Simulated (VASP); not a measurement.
# TiAs (P6_3/mmc) in VASP: further runs

The runs below take TiAs through relaxation of shape and atoms at fixed volume, with PBEsol.

All numbers are computed with VASP 6.6.1; they aren't measurements. Logs are shortened: lines on timing, memory, paths and dates and some standing lists are left out, and cuts for length are marked.

## 1. The cell of the first run

Symmetry: P6_3/mmc, No. 194, hexagonal system. The conventional cell has a = 3.406 Å, b = 3.406 Å, c = 5.986 Å, α = 90.00°, β = 90.00°, γ = 120.00°. Ti (site symmetry -3m) has 6 As at 2.47 Å and 8 Ti at 2.99 to 3.41 Å within 3.5 Å. Within 3.6 Å of As (site symmetry -6m2) lie 6 Ti at 2.47 Å and 12 As at 3.41 to 3.58 Å.

## 2. Relaxation of shape and atoms at fixed volume, PBEsol (15.04 Å³/atom)

Input file INCAR:

```
SYSTEM = TiAs
  PREC = Accurate
  ENCUT = 600
  EDIFF = 1E-6
  ISMEAR = 0
  SIGMA = 0.1
  LREAL = .False.
  LASPH = .True.
  NELM = 80
  ALGO = Normal
  ISIF = 4
  LWAVE = .False.
  LCHARG = .False.
  GGA = PS
  IBRION = 2
  NSW = 50
  EDIFFG = -0.01
```

Input file KPOINTS:

```
regular mesh
0
Gamma
  12 12 8
  0 0 0
```

Input file POSCAR:

```
TiAs
1.0
    3.4063522242      0.0000000000      0.0000000000
   -1.7031761121      2.9499875604      0.0000000000
    0.0000000000      0.0000000000      5.9857504970
Ti As
2 2
Direct
    0.0000000000      0.0000000000      0.5000000000
    0.0000000000      0.0000000000      0.0000000000
    0.6666666667      0.3333333333      0.7500000000
    0.3333333333      0.6666666667      0.2500000000
```

Potentials or basis: VASP PAW PBE potentials, release 64 (Ti_sv, As).

Command:

```sh
$ cat potpaw_PBE.64/Ti_sv/POTCAR potpaw_PBE.64/As/POTCAR > POTCAR
$ mpirun -np 1 vasp_std > vasp.out
```

OUTCAR:

```text
SYSTEM = TiAs
   PREC = Accurate
   ENCUT = 600
   EDIFF = 1E-6
   ISMEAR = 0
   LREAL = .False.
   LASPH = .True.
   NELM = 80
   ISIF = 4
   GGA = PS
   IBRION = 2
   NSW = 50
   EDIFFG = -0.01

 ion  position               nearest neighbor table
   1  0.000  0.000  0.500-   3 2.47   4 2.47   3 2.47   4 2.47   3 2.47   4 2.47
   2  0.000  0.000  0.000-   3 2.47   4 2.47   3 2.47   4 2.47   3 2.47   4 2.47
   3  0.667  0.333  0.750-   1 2.47   2 2.47   1 2.47   2 2.47   1 2.47   2 2.47
   4  0.333  0.667  0.250-   1 2.47   2 2.47   1 2.47   2 2.47   1 2.47   2 2.47

  LATTYP: Found a hexagonal cell.
 ALAT       =     3.4063522242
 C/A-ratio  =     1.7572318137

  Lattice vectors:

 A1 = (   3.4063522242,   0.0000000000,   0.0000000000)
 A2 = (  -1.7031761121,   2.9499875604,   0.0000000000)
 A3 = (   0.0000000000,   0.0000000000,   5.9857504970)

Analysis of symmetry for initial positions (statically):
=====================================================================
 Subroutine PRICEL returns:
 Original cell was already a primitive cell.

 Routine SETGRP: Setting up the symmetry group for a
 hexagonal supercell.

 Subroutine GETGRP returns: Found 24 space group operations
 (whereof 12 operations were pure point group operations)
 out of a pool of 24 trial point group operations.

The static configuration has the point symmetry D_3d.
 The point group associated with its full space group is D_6h.

Analysis of symmetry for dynamics (positions and initial velocities):
=====================================================================
 Subroutine PRICEL returns:
 Original cell was already a primitive cell.

 Routine SETGRP: Setting up the symmetry group for a
 hexagonal supercell.

 Subroutine GETGRP returns: Found 24 space group operations
 (whereof 12 operations were pure point group operations)
 out of a pool of 24 trial point group operations.

The dynamic configuration has the point symmetry D_3d.
 The point group associated with its full space group is D_6h.

 Subroutine INISYM returns: Found 24 space group operations
 (whereof 12 operations are pure point group operations),
 and found     1 'primitive' translations

----------------------------------------------------------------------------------------

                                     Primitive cell

  volume of cell :      60.1490

  direct lattice vectors                    reciprocal lattice vectors
     3.406352224  0.000000000  0.000000000     0.293569171  0.169492240  0.000000000
    -1.703176112  2.949987560  0.000000000     0.000000000  0.338984480  0.000000000
     0.000000000  0.000000000  5.985750497     0.000000000  0.000000000  0.167063428

  length of vectors
     3.406352224  3.406352224  5.985750497     0.338984480  0.338984480  0.167063428

  position of ions in fractional coordinates (direct lattice)
     0.000000000  0.000000000  0.500000000
     0.000000000  0.000000000  0.000000000
     0.666666667  0.333333333  0.750000000
     0.333333333  0.666666667  0.250000000

  ion indices of the primitive-cell ions
   primitive index   ion index
                 1           1
                 2           2
                 3           3
                 4           4

----------------------------------------------------------------------------------------

 KPOINTS: regular mesh

Automatic generation of k-mesh.
 Grid dimensions read from file:
 generate k-points for:   12   12    8

 Generating k-lattice:

  Cartesian coordinates                     Fractional coordinates (reciprocal lattice)
     0.024464098  0.014124353  0.000000000     0.083333333  0.000000000  0.000000000
     0.000000000  0.028248707  0.000000000     0.000000000  0.083333333  0.000000000
     0.000000000  0.000000000  0.020882929     0.000000000  0.000000000  0.125000000

  Length of vectors
     0.028248707  0.028248707  0.020882929

  Shift w.r.t. Gamma in fractional coordinates (k-lattice)
     0.000000000  0.000000000  0.000000000

 Subroutine IBZKPT returns following result:
 ===========================================

 Found     95 irreducible k-points:

 Following reciprocal coordinates:
            Coordinates               Weight
  0.000000  0.000000  0.000000      1.000000
  0.083333  0.000000  0.000000      6.000000
  0.166667 -0.000000  0.000000      6.000000
  0.250000  0.000000  0.000000      6.000000
  0.333333  0.000000  0.000000      6.000000
  0.416667  0.000000  0.000000      6.000000
[... 16 lines left out ...]
  0.250000  0.000000  0.125000     12.000000
  0.333333  0.000000  0.125000     12.000000
 [... further k-points ...]
   k-points           NKPTS =     95   k-points in BZ     NKDIM =     95   number of bands    NBANDS=     21
   number of dos      NEDOS =    301   number of ions     NIONS =      4
   total plane-waves  NPLWV =  37632
   dimension x,y,z NGX =    28 NGY =   28 NGZ =   48
   dimension x,y,z NGXF=    56 NGYF=   56 NGZF=   96
   ions per type =               2   2
   NGX,Y,Z   is equivalent  to a cutoff of  13.67, 13.67, 13.33 a.u.
   NGXF,Y,Z  is equivalent  to a cutoff of  27.33, 27.33, 26.66 a.u.
 SYSTEM =  TiAs
   PREC   = accura    normal or accurate (medium, high low for compatibility)
   ISTART =      0    job   : 0-new  1-cont  2-samecut
   ICHARG =      2    charge: 1-file 2-atom 10-const
   ISPIN  =      1    spin polarized calculation?
   LNONCOLLINEAR =      F non collinear calculations
   LSORBIT =      F    spin-orbit coupling
   LASPH  =      T    aspherical Exc in radial PAW
   ENCUT  =  600.0 eV  44.10 Ry    6.64 a.u.   6.80  6.80 11.96*2*pi/ulx,y,z
   NELM   =     80;   NELMIN=  2; NELMDL= -5     # of ELM steps
   EDIFF  = 0.1E-05   stopping-criterion for ELM
   LREAL  =      F    real-space projection
   EDIFFG = -.1E-01   stopping-criterion for IOM
   NSW    =     50    number of steps for IOM
   IBRION =      2    ionic relax: 0-MD 1-quasi-New 2-CG
   NFREE  =      1    steps in history (QN), initial steepest desc. (CG)
   ISIF   =      4    stress and relaxation
   ISYM   =      2    0-nonsym 1-usesym 2-fastsym
   POTIM  = 0.5000    time-step for ionic-motion
   TEBEG  =    0.0;   TEEND  =   0.0 temperature during run
   PSTRESS=    0.0 pullay stress
   NELECT =      34.0000    total number of electrons
   NUPDOWN=      -1.0000    fix difference up-down
   EMIN   =  10.00;   EMAX   =-10.00  energy-range for DOS
   EFERMI =   0.00;   METHOD = LEGACY
   ISMEAR =     0;   SIGMA  =   0.10  broadening in eV -4-tet -1-fermi 0-gaus
   EFERMI_NEDOS =   21; number of points for ismear=-14 and -15
   IALGO  =     38    algorithm
   IMIX   =      4    mixing-type and parameters
     AMIX     =   0.40;   BMIX     =  1.00
     AMIX_MAG =   1.60;   BMIX_MAG =  1.00
  volume/ion in A,a.u.               =      15.04       101.48
  Fermi-wavevector in a.u.,A,eV,Ry     =   1.353604  2.557941 24.929197  1.832244
  Thomas-Fermi vector in A             =   2.480846
   LORBIT       =      0    0 simple, 1 ext, 2 COOP (PROOUT), +10 PAW based schemes
   GGA     = PS    functional components
   LHFCALC =     F    Hartree Fock is set to
   AEXX    =    0.0000 exact exchange contribution
   IVDW    =     0    specifies the selected vdW correction
   LEPSILON=     F    determine dielectric tensor
   LRPA    =     F    only Hartree local field effects (RPA)
 conjugate gradient relaxation of ions
 non-spin polarized calculation
 Gauss-broadening in eV      SIGMA  =   0.10
  energy-cutoff  :      600.00
  volume of cell :       60.15
 maximum number of plane-waves:      2032
 NGX is ok and might be reduce to    28
   NGX = 13   NGY = 13   NGZ = 23

--------------------------------------- Ionic step        1  -------------------------------------------

 number of electron      33.9999988 magnetization

 Free energy of the ion-electron system (eV)
  ---------------------------------------------------
  ext. energy  EPLUGINS =         0.00000000
  ---------------------------------------------------
  free energy    TOTEN  =       -30.25466063 eV

  energy without entropy =      -30.23982597  energy(sigma->0) =      -30.24724330

------------------------ aborting loop because EDIFF is reached ----------------------------------------

  FORCE on cell =-STRESS in cart. coord.  units (eV):
  Direction    XX          YY          ZZ          XY          YZ          ZX
  --------------------------------------------------------------------------------------
  -------------------------------------------------------------------------------------
  Total        7.7891528      7.7891528      8.3078755      0.0000000     -0.0000000      0.0000000
  in kB      207.4781927    207.4781927    221.2953109      0.0000000     -0.0000000      0.0000000
  external PRESSURE =     212.0838988 kB  Pullay stress =       0.0000000 kB
[... 61 lines left out ...]
  energy  without entropy=      -30.2413352882  energy(sigma->0) =      -30.24892131

--------------------------------------- Ionic step        3  -------------------------------------------

 number of electron      33.9999997 magnetization

 Free energy of the ion-electron system (eV)
  ---------------------------------------------------
  ext. energy  EPLUGINS =         0.00000000
  ---------------------------------------------------
  free energy    TOTEN  =       -30.25845139 eV

  energy without entropy =      -30.24232032  energy(sigma->0) =      -30.25038585

 E-fermi :   9.2040     XC(G=0): -12.0119

 val. band max:        9.1942906299   @ k =   0.5000   0.0000   0.2500
 cond. band min:       9.2111009107   @ k =   0.2500   0.2500   0.2500
 fundamental gap:      0.0168102807
 Fermi energy:         9.2040084064

 k-point     1 :       0.0000    0.0000    0.0000
  band No.  band energies     occupation
      1     -47.4173      2.00000
      2     -47.3879      2.00000
      3     -23.9382      2.00000
      4     -23.8215      2.00000
      5     -23.8215      2.00000
      6     -23.7899      2.00000
[... 550 lines left out ...]
      5     -23.8895      2.00000
      6     -23.8499      2.00000
[... 13 lines left out ...]
     20      10.8769      0.00000
     21      11.3622      0.00000

 [... further k-points ...]

------------------------ aborting loop because EDIFF is reached ----------------------------------------

  FORCE on cell =-STRESS in cart. coord.  units (eV):
  Direction    XX          YY          ZZ          XY          YZ          ZX
  --------------------------------------------------------------------------------------
  -------------------------------------------------------------------------------------
  Total        7.7539275      7.7539275      7.7802583      0.0000000      0.0000000      0.0000000
  in kB      206.5399029    206.5399029    207.2412721      0.0000000      0.0000000      0.0000000
  external PRESSURE =     206.7736927 kB  Pullay stress =       0.0000000 kB
[... 19 lines left out ...]
  FREE ENERGIE OF THE ION-ELECTRON SYSTEM (eV)
  ---------------------------------------------------
  free  energy   TOTEN  =       -30.2584513916 eV

  energy  without entropy=      -30.2423203175  energy(sigma->0) =      -30.25038585

 reached required accuracy - stopping structural energy minimisation
```

Run time: 2 min. Hardware: 1 thread of AMD EPYC 9R45 (Zen 5), shared host; peak memory 0.25 GiB.

What came out:

```yaml
Free_energy: -30.2585 eV
Energy_gained_by_relaxing: 0.9 meV/atom
Ionic_steps: 3
Pressure_after_relaxing: 20.7 GPa
Band_gap_on_the_k_mesh: zero (bands 17 and 18 overlap by 1.42 eV)
```

The path:
```csv
step,energy change (eV),largest force (eV/Å),pressure (GPa),volume (Å³)
1,0.0000,0.0000,21.21,60.15
2,-0.0018,0.0000,21.07,60.15
3,-0.0038,0.0000,20.68,60.15
```

Final structure:
```yaml
crystal:
  lattice:
    - [3.38234, 0.00000, 0.00000]
    - [-1.69117, 2.92919, 0.00000]
    - [0.00000, 0.00000, 6.07104]
  atoms:
    - { symbol: Ti, position: [0.00000, 0.00000, 0.50000] }
    - { symbol: Ti, position: [0.00000, 0.00000, 0.00000] }
    - { symbol: As, position: [0.66667, 0.33333, 0.75000] }
    - { symbol: As, position: [0.33333, 0.66667, 0.25000] }
```

Caveat: the PAW data sets were made with another functional, which shifts forces and pressure a little.

## 3. Relaxation of shape and atoms at fixed volume, PBEsol (15.55 Å³/atom)

This run uses another cell than the first one, of 15.55 Å³/atom.

Input file INCAR:

```
SYSTEM = TiAs
PREC = Accurate
ENCUT = 600
EDIFF = 1E-7
ISMEAR = 0
SIGMA = 0.1
LREAL = .FALSE.
LASPH = .TRUE.
NELM = 80
ALGO = Normal
ISIF = 4
LWAVE = .FALSE.
LCHARG = .FALSE.
GGA = PS
IBRION = 2
NSW = 50
EDIFFG = -0.01
```

Input file KPOINTS:

```
regular mesh
0
G
  12 12 8
  0 0 0
```

Input file POSCAR:

```
TiAs
1.0
    3.4629777111      0.0000000000      0.0000000000
   -1.7314888556      2.9990266705      0.0000000000
    0.0000000000      0.0000000000      5.9890376562
Ti As
2 2
Direct
    0.0000000000      0.0000000000      0.5000000000
    0.0000000000      0.0000000000      0.0000000000
    0.6666666667      0.3333333333      0.7500000000
    0.3333333333      0.6666666667      0.2500000000
```

Potentials or basis: VASP PAW PBE potentials, release 64 (Ti_sv, As).

Command:

```sh
$ cat potpaw_PBE.64/Ti_sv/POTCAR potpaw_PBE.64/As/POTCAR > POTCAR
$ mpirun -np 1 vasp_std > vasp.out
```

It took 2.3 min on 1 thread of AMD EPYC 9R45 (Zen 5), shared host; peak memory 0.26 GiB.

Results (log left out):

- Free energy: -30.4826 eV
- Energy gained by relaxing: 0.7 meV/atom
- Ionic steps: 3
- Pressure after relaxing: 14.4 GPa
- Band gap on the k mesh: zero (bands 17 and 18 overlap by 1.41 eV)

Step by step:
| step | energy change (eV) | largest force (eV/Å) | pressure (GPa) | volume (Å³) |
| --- | --- | --- | --- | --- |
| 1 | 0.0000 | 0.0000 | 14.87 | 62.20 |
| 2 | -0.0014 | 0.0000 | 14.72 | 62.20 |
| 3 | -0.0026 | 0.0000 | 14.44 | 62.20 |

Final structure:
```xyz
4
Lattice="3.4432 0.0000 0.0000 -1.7216 2.9819 0.0000 0.0000 0.0000 6.0581" Properties=species:S:1:pos:R:3 pbc="T T T"
Ti   -1.7216    2.9819    3.0291
Ti   -1.7216    2.9819    0.0000
As    1.7216    0.9940    4.5436
As    0.0000    1.9879    1.5145
```

Levels at points of the mesh, in eV from the Fermi level:
```csv
k point,band 13,band 14,band 15,band 16,band 17,band 18,band 19,band 20,band 21
"(0.00, 0.00, 0.00)",-2.67,-1.57,0.02,0.02,0.02,0.02,0.65,1.64,1.64
"(0.50, 0.00, 0.00)",-3.94,-3.09,-2.93,-1.68,-0.87,0.25,1.26,1.63,1.96
"(0.00, 0.00, 0.50)",-1.76,-1.76,-1.76,-1.76,0.62,0.62,0.62,0.62,1.32
"(0.50, 0.00, 0.50)",-2.93,-2.93,-2.18,-2.18,-0.53,-0.53,1.76,1.76,2.20
```

Caveat: the PAW data sets were made with another functional, which shifts forces and pressure a little.

## 4. Relaxation of shape and atoms at fixed volume, PBEsol (16.06 Å³/atom)

This run uses another cell than the first one, of 16.06 Å³/atom.

Input file INCAR:

```
ALGO     = Normal         # electronic algorithm
EDIFF    = 1E-6           # SCF threshold, eV
EDIFFG   = -0.01          # ionic threshold
ENCUT    = 600            # plane-wave cutoff, eV
GGA      = PS             # functional
IBRION   = 2              # ionic algorithm
ISIF     = 4              # what is computed and relaxed
ISMEAR   = 0              # smearing method
LASPH    = T              # aspherical terms in the spheres
LCHARG   = F              # write CHGCAR
LREAL    = F              # projectors in reciprocal space
LWAVE    = F              # write WAVECAR
NELM     = 80             # most SCF steps
NSW      = 50             # ionic steps
PREC     = Accurate       # precision mode
SIGMA    = 0.1            # smearing width, eV
```

Input file KPOINTS:

```
k-points
0
Gamma
  12 12 8
```

Input file POSCAR:

```
TiAs
1.0
    3.5179932675      0.0000000000      0.0000000000
   -1.7589966338      3.0466715400      0.0000000000
    0.0000000000      0.0000000000      5.9944989656
Ti As
2 2
Direct
    0.0000000000      0.0000000000      0.5000000000
    0.0000000000      0.0000000000      0.0000000000
    0.6666666667      0.3333333333      0.7500000000
    0.3333333333      0.6666666667      0.2500000000
```

Command:

```sh
$ cat potpaw_PBE.64/Ti_sv/POTCAR potpaw_PBE.64/As/POTCAR > POTCAR
$ mpirun -np 1 vasp_std > vasp.out
```

Wall time 2.3 min (1 thread of AMD EPYC 9R45 (Zen 5), shared host); peak memory 0.26 GiB.

Results (log left out):

```
Free energy               : -30.6326 eV
Energy gained by relaxing : 0.6 meV/atom
Ionic steps               : 3
Pressure after relaxing   : 9.1 GPa
Band gap on the k mesh    : zero (bands 17 and 18 overlap by 1.22 eV)
```

Stress tensor (GPa, compression positive):
```
9.04 0.00 0.00
0.00 9.04 0.00
0.00 0.00 9.15
```

Step by step:
| step | energy change (eV) | largest force (eV/Å) | pressure (GPa) | volume (Å³) |
| --- | --- | --- | --- | --- |
| 1 | 0.0000 | 0.0000 | 9.37 | 64.25 |
| 2 | -0.0012 | 0.0000 | 9.27 | 64.25 |
| 3 | -0.0022 | 0.0000 | 9.08 | 64.25 |

Final structure:
```
Ti As
1.0
     3.50141    0.00000    0.00000
    -1.75071    3.03231    0.00000
     0.00000    0.00000    6.05141
Ti As
2 2
Direct
  0.00000 0.00000 0.50000
  0.00000 0.00000 0.00000
  0.66667 0.33333 0.75000
  0.33333 0.66667 0.25000
```

Levels at points of the mesh, in eV from the Fermi level:
```
           k point  band 14  band 15  band 16  band 17  band 18  band 19  band 20  band 21
(0.00, 0.00, 0.00)    -1.50    -0.04    -0.04     0.00     0.00     0.69     1.43     1.43
(0.50, 0.00, 0.00)    -3.09    -2.93    -1.63    -1.02     0.34     1.21     1.47     1.84
(0.00, 0.00, 0.50)    -1.83    -1.83    -1.83     0.56     0.56     0.56     0.56     1.26
(0.50, 0.00, 0.50)    -2.84    -2.22    -2.22    -0.47    -0.47     1.61     1.61     2.03
```

Caveat: the PAW data sets were made with another functional, which shifts forces and pressure a little.

[end of part 1 of 2]

The gap in the log of VASP goes by the Fermi energy; the results here count the filled bands.